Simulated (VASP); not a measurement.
# LaS (Fm-3m) in VASP: a series of runs, part 2 of 2

VASP 6.6.1. Earlier steps stand in the parts before.

## 3. Relaxation of cell and atoms, PBEsol

This run uses another cell than the first one, of 25.08 Å³/atom.

Input file INCAR:

```
PREC     = Accurate       # precision mode
ENCUT    = 600            # plane-wave cutoff, eV
EDIFF    = 1E-6           # SCF threshold, eV
ISMEAR   = -1             # smearing method
SIGMA    = 0.1            # smearing width, eV
LREAL    = F              # projectors in reciprocal space
LASPH    = T              # aspherical terms in the spheres
NELM     = 80             # most SCF steps
ALGO     = Normal         # electronic algorithm
ISIF     = 3              # what is computed and relaxed
LWAVE    = F              # write WAVECAR
LCHARG   = F              # write CHGCAR
GGA      = PS             # functional
IBRION   = 2              # ionic algorithm
NSW      = 100            # ionic steps
EDIFFG   = -0.002         # ionic threshold
```

Input file KPOINTS:

```
Automatic mesh
0
Gamma
  14 14 14
```

Input file POSCAR:

```
LaS
1.0
    0.0000000000      2.9270000000      2.9270000000
    2.9270000000      0.0000000000      2.9270000000
    2.9270000000      2.9270000000      0.0000000000
La S
1 1
Direct
    0.0000000000      0.0000000000      0.0000000000
    0.5000000000      0.5000000000      0.5000000000
```

Potentials or basis: VASP PAW PBE potentials, release 64 (La, S).

The run is started by

```sh
cat potpaw_PBE.64/La/POTCAR potpaw_PBE.64/S/POTCAR > POTCAR
mpirun -np 1 vasp_std > vasp.out
```

OUTCAR:

```text
PREC = Accurate
   ENCUT = 600
   EDIFF = 1E-6
   ISMEAR = -1
   LREAL = F
   LASPH = T
   NELM = 80
   ISIF = 3
   GGA = PS
   IBRION = 2
   NSW = 100
   EDIFFG = -0.002

 ion  position               nearest neighbor table
   1  0.000  0.000  0.000-   2 2.93   2 2.93   2 2.93   2 2.93   2 2.93   2 2.93
   2  0.500  0.500  0.500-   1 2.93   1 2.93   1 2.93   1 2.93   1 2.93   1 2.93

  LATTYP: Found a face centered cubic cell.
 ALAT       =     5.8540000000

  Lattice vectors:

 A1 = (   0.0000000000,   2.9270000000,   2.9270000000)
 A2 = (   2.9270000000,   0.0000000000,   2.9270000000)
 A3 = (   2.9270000000,   2.9270000000,   0.0000000000)

Analysis of symmetry for initial positions (statically):
=====================================================================
 Subroutine PRICEL returns:
 Original cell was already a primitive cell.

 Routine SETGRP: Setting up the symmetry group for a
 face centered cubic supercell.

 Subroutine GETGRP returns: Found 48 space group operations
 (whereof 48 operations were pure point group operations)
 out of a pool of 48 trial point group operations.

The static configuration has the point symmetry O_h .

Analysis of symmetry for dynamics (positions and initial velocities):
=====================================================================
 Subroutine PRICEL returns:
 Original cell was already a primitive cell.

 Routine SETGRP: Setting up the symmetry group for a
 face centered cubic supercell.

 Subroutine GETGRP returns: Found 48 space group operations
 (whereof 48 operations were pure point group operations)
 out of a pool of 48 trial point group operations.

The dynamic configuration has the point symmetry O_h .

 Subroutine INISYM returns: Found 48 space group operations
 (whereof 48 operations are pure point group operations),
 and found     1 'primitive' translations

----------------------------------------------------------------------------------------

                                     Primitive cell

  volume of cell :      50.1531

  direct lattice vectors                    reciprocal lattice vectors
     0.000000000  2.927000000  2.927000000    -0.170823369  0.170823369  0.170823369
     2.927000000  0.000000000  2.927000000     0.170823369 -0.170823369  0.170823369
     2.927000000  2.927000000  0.000000000     0.170823369  0.170823369 -0.170823369

  length of vectors
     4.139403097  4.139403097  4.139403097     0.295874754  0.295874754  0.295874754

  position of ions in fractional coordinates (direct lattice)
     0.000000000  0.000000000  0.000000000
     0.500000000  0.500000000  0.500000000

  ion indices of the primitive-cell ions
   primitive index   ion index
                 1           1
                 2           2

----------------------------------------------------------------------------------------

 KPOINTS: Automatic mesh

Automatic generation of k-mesh.
 Grid dimensions read from file:
 generate k-points for:   14   14   14

 Generating k-lattice:

  Cartesian coordinates                     Fractional coordinates (reciprocal lattice)
    -0.012201669  0.012201669  0.012201669     0.071428571  0.000000000  0.000000000
[... 46 lines left out ...]
   ions per type =               1   1
   NGX,Y,Z   is equivalent  to a cutoff of  14.46, 14.46, 14.46 a.u.
   NGXF,Y,Z  is equivalent  to a cutoff of  28.92, 28.92, 28.92 a.u.
 SYSTEM =  unknown system
   PREC   = accura    normal or accurate (medium, high low for compatibility)
   ISTART =      0    job   : 0-new  1-cont  2-samecut
   ICHARG =      2    charge: 1-file 2-atom 10-const
   ISPIN  =      1    spin polarized calculation?
   LNONCOLLINEAR =      F non collinear calculations
   LSORBIT =      F    spin-orbit coupling
   LASPH  =      T    aspherical Exc in radial PAW
   ENCUT  =  600.0 eV  44.10 Ry    6.64 a.u.   8.27  8.27  8.27*2*pi/ulx,y,z
   NELM   =     80;   NELMIN=  2; NELMDL= -5     # of ELM steps
   EDIFF  = 0.1E-05   stopping-criterion for ELM
   LREAL  =      F    real-space projection
   EDIFFG = -.2E-02   stopping-criterion for IOM
   NSW    =    100    number of steps for IOM
   IBRION =      2    ionic relax: 0-MD 1-quasi-New 2-CG
   NFREE  =      1    steps in history (QN), initial steepest desc. (CG)
   ISIF   =      3    stress and relaxation
   ISYM   =      2    0-nonsym 1-usesym 2-fastsym
   POTIM  = 0.5000    time-step for ionic-motion
   TEBEG  =    0.0;   TEEND  =   0.0 temperature during run
   PSTRESS=    0.0 pullay stress
   NELECT =      17.0000    total number of electrons
   NUPDOWN=      -1.0000    fix difference up-down
   EMIN   =  10.00;   EMAX   =-10.00  energy-range for DOS
   EFERMI =   0.00;   METHOD = LEGACY
   ISMEAR =    -1;   SIGMA  =   0.10  broadening in eV -4-tet -1-fermi 0-gaus
   EFERMI_NEDOS =   21; number of points for ismear=-14 and -15
   IALGO  =     38    algorithm
   IMIX   =      4    mixing-type and parameters
     AMIX     =   0.40;   BMIX     =  1.00
     AMIX_MAG =   1.60;   BMIX_MAG =  1.00
  volume/ion in A,a.u.               =      25.08       169.23
  Fermi-wavevector in a.u.,A,eV,Ry     =   1.141454  2.157035 17.727265  1.302917
  Thomas-Fermi vector in A             =   2.278154
   LORBIT       =      0    0 simple, 1 ext, 2 COOP (PROOUT), +10 PAW based schemes
   GGA     = PS    functional components
   LHFCALC =     F    Hartree Fock is set to
   AEXX    =    0.0000 exact exchange contribution
   IVDW    =     0    specifies the selected vdW correction
   LEPSILON=     F    determine dielectric tensor
   LRPA    =     F    only Hartree local field effects (RPA)
 conjugate gradient relaxation of ions
 non-spin polarized calculation
  energy-cutoff  :      600.00
  volume of cell :       50.15
 maximum number of plane-waves:      1696
 NGX is ok and might be reduce to    36
   NGX = 17   NGY = 17   NGZ = 17

--------------------------------------- Ionic step        1  -------------------------------------------

 number of electron      17.0000000 magnetization

 Free energy of the ion-electron system (eV)
  ---------------------------------------------------
  ext. energy  EPLUGINS =         0.00000000
  ---------------------------------------------------
  free energy    TOTEN  =       -14.20937224 eV

  energy without entropy =      -14.17221447  energy(sigma->0) =      -14.19079336

------------------------ aborting loop because EDIFF is reached ----------------------------------------

  FORCE on cell =-STRESS in cart. coord.  units (eV):
  Direction    XX          YY          ZZ          XY          YZ          ZX
  --------------------------------------------------------------------------------------
  -------------------------------------------------------------------------------------
  Total       -0.6639907     -0.6639907     -0.6639907      0.0000000     -0.0000000      0.0000000
  in kB      -21.2116496    -21.2116496    -21.2116496      0.0000000     -0.0000000      0.0000000
  external PRESSURE =     -21.2116496 kB  Pullay stress =       0.0000000 kB
[... 59 lines left out ...]
--------------------------------------- Ionic step        3  -------------------------------------------

 number of electron      17.0000001 magnetization

 Free energy of the ion-electron system (eV)
  ---------------------------------------------------
  ext. energy  EPLUGINS =         0.00000000
  ---------------------------------------------------
  free energy    TOTEN  =       -14.21768405 eV

  energy without entropy =      -14.18163544  energy(sigma->0) =      -14.19965975

 E-fermi :   9.0045     XC(G=0): -10.3517

 val. band max:        8.9926639067   @ k =   0.5000   0.2143   0.0000
 cond. band min:       9.0083167300   @ k =   0.3571   0.1429   0.0714
 fundamental gap:      0.0156528232
 Fermi energy:         9.0045355669

 k-point     1 :       0.0000    0.0000    0.0000
  band No.  band energies     occupation
      1     -23.9095      2.00000
      2      -7.4166      2.00000
      3      -7.4166      2.00000
      4      -7.4166      2.00000
      5      -4.8785      2.00000
      6       5.7914      2.00000
      7       5.7914      2.00000
      8       5.7914      2.00000
      9       9.1830      0.28757
     10       9.1830      0.28757
     11       9.1830      0.28757
     12      10.1958      0.00001
[... 331 lines left out ...]
 k-point    24 :       0.2857    0.1429    0.0000
  band No.  band energies     occupation
      1     -23.8576      2.00000
      2      -8.1719      2.00000
      3      -7.5238      2.00000
      4      -7.5044      2.00000
      5      -4.0113      2.00000
      6       4.0394      2.00000
      7       5.1585      2.00000
      8       5.2864      2.00000
      9       8.4895      1.98847
     10      10.3600      0.00000
     11      10.4633      0.00000
     12      10.7667      0.00000

 [... further k-points ...]
[... 5 lines left out ...]
  --------------------------------------------------------------------------------------
  -------------------------------------------------------------------------------------
  Total       -0.0036974     -0.0036974     -0.0036974     -0.0000000     -0.0000000      0.0000000
  in kB       -0.1210873     -0.1210873     -0.1210873     -0.0000000     -0.0000000      0.0000000
  external PRESSURE =      -0.1210873 kB  Pullay stress =       0.0000000 kB
[... 17 lines left out ...]
  FREE ENERGIE OF THE ION-ELECTRON SYSTEM (eV)
  ---------------------------------------------------
  free  energy   TOTEN  =       -14.2176840540 eV

  energy  without entropy=      -14.1816354447  energy(sigma->0) =      -14.19965975

 reached required accuracy - stopping structural energy minimisation
```

Wall time 7 min (1 thread of AMD EPYC 7R13, shared host); peak memory 0.27 GiB.

What came out:

* Free energy: -14.2177 eV
* Relaxed volume: 24.46 Å³/atom
* Relaxed cell: a = 4.105 Å, b = 4.105 Å, c = 4.105 Å, α = 60.00°, β = 60.00°, γ = 60.00°
* Space group after relaxing (to 0.1 Å): Fm-3m (No. 225)
* Energy gained by relaxing: 4.2 meV/atom
* Ionic steps: 3
* Pressure after relaxing: 0.0 GPa
* Band gap on the k mesh: zero (an odd number of electrons rules out a gap without spin polarisation)

Step by step:
```csv
step,energy change (eV),largest force (eV/Å),pressure (GPa),volume (Å³)
1,0.0000,0.0000,-2.12,50.15
2,-0.0006,0.0000,2.24,47.78
3,-0.0083,0.0000,-0.01,48.92
```

Final structure:
```
CELL_PARAMETERS angstrom
0.00000 2.90285 2.90285
2.90285 0.00000 2.90285
2.90285 2.90285 0.00000
ATOMIC_POSITIONS crystal
La 0.00000 0.00000 0.00000
S 0.50000 0.50000 0.50000
```

Levels at points of the mesh, in eV from the Fermi level:
```tsv
k point	band 6	band 7	band 8	band 9	band 10	band 11
(0.00, 0.00, 0.00)	-3.21	-3.21	-3.21	0.18	0.18	0.18
(0.50, 0.00, 0.00)	-5.81	-4.77	-4.77	1.25	1.69	1.69
(0.50, 0.50, 0.00)	-3.58	-3.24	-3.24	-1.95	1.90	1.91
```

Caveat: the PAW data sets were made with another functional, which shifts forces and pressure a little; spin-orbit coupling is left out, which moves the levels of the heavy elements.
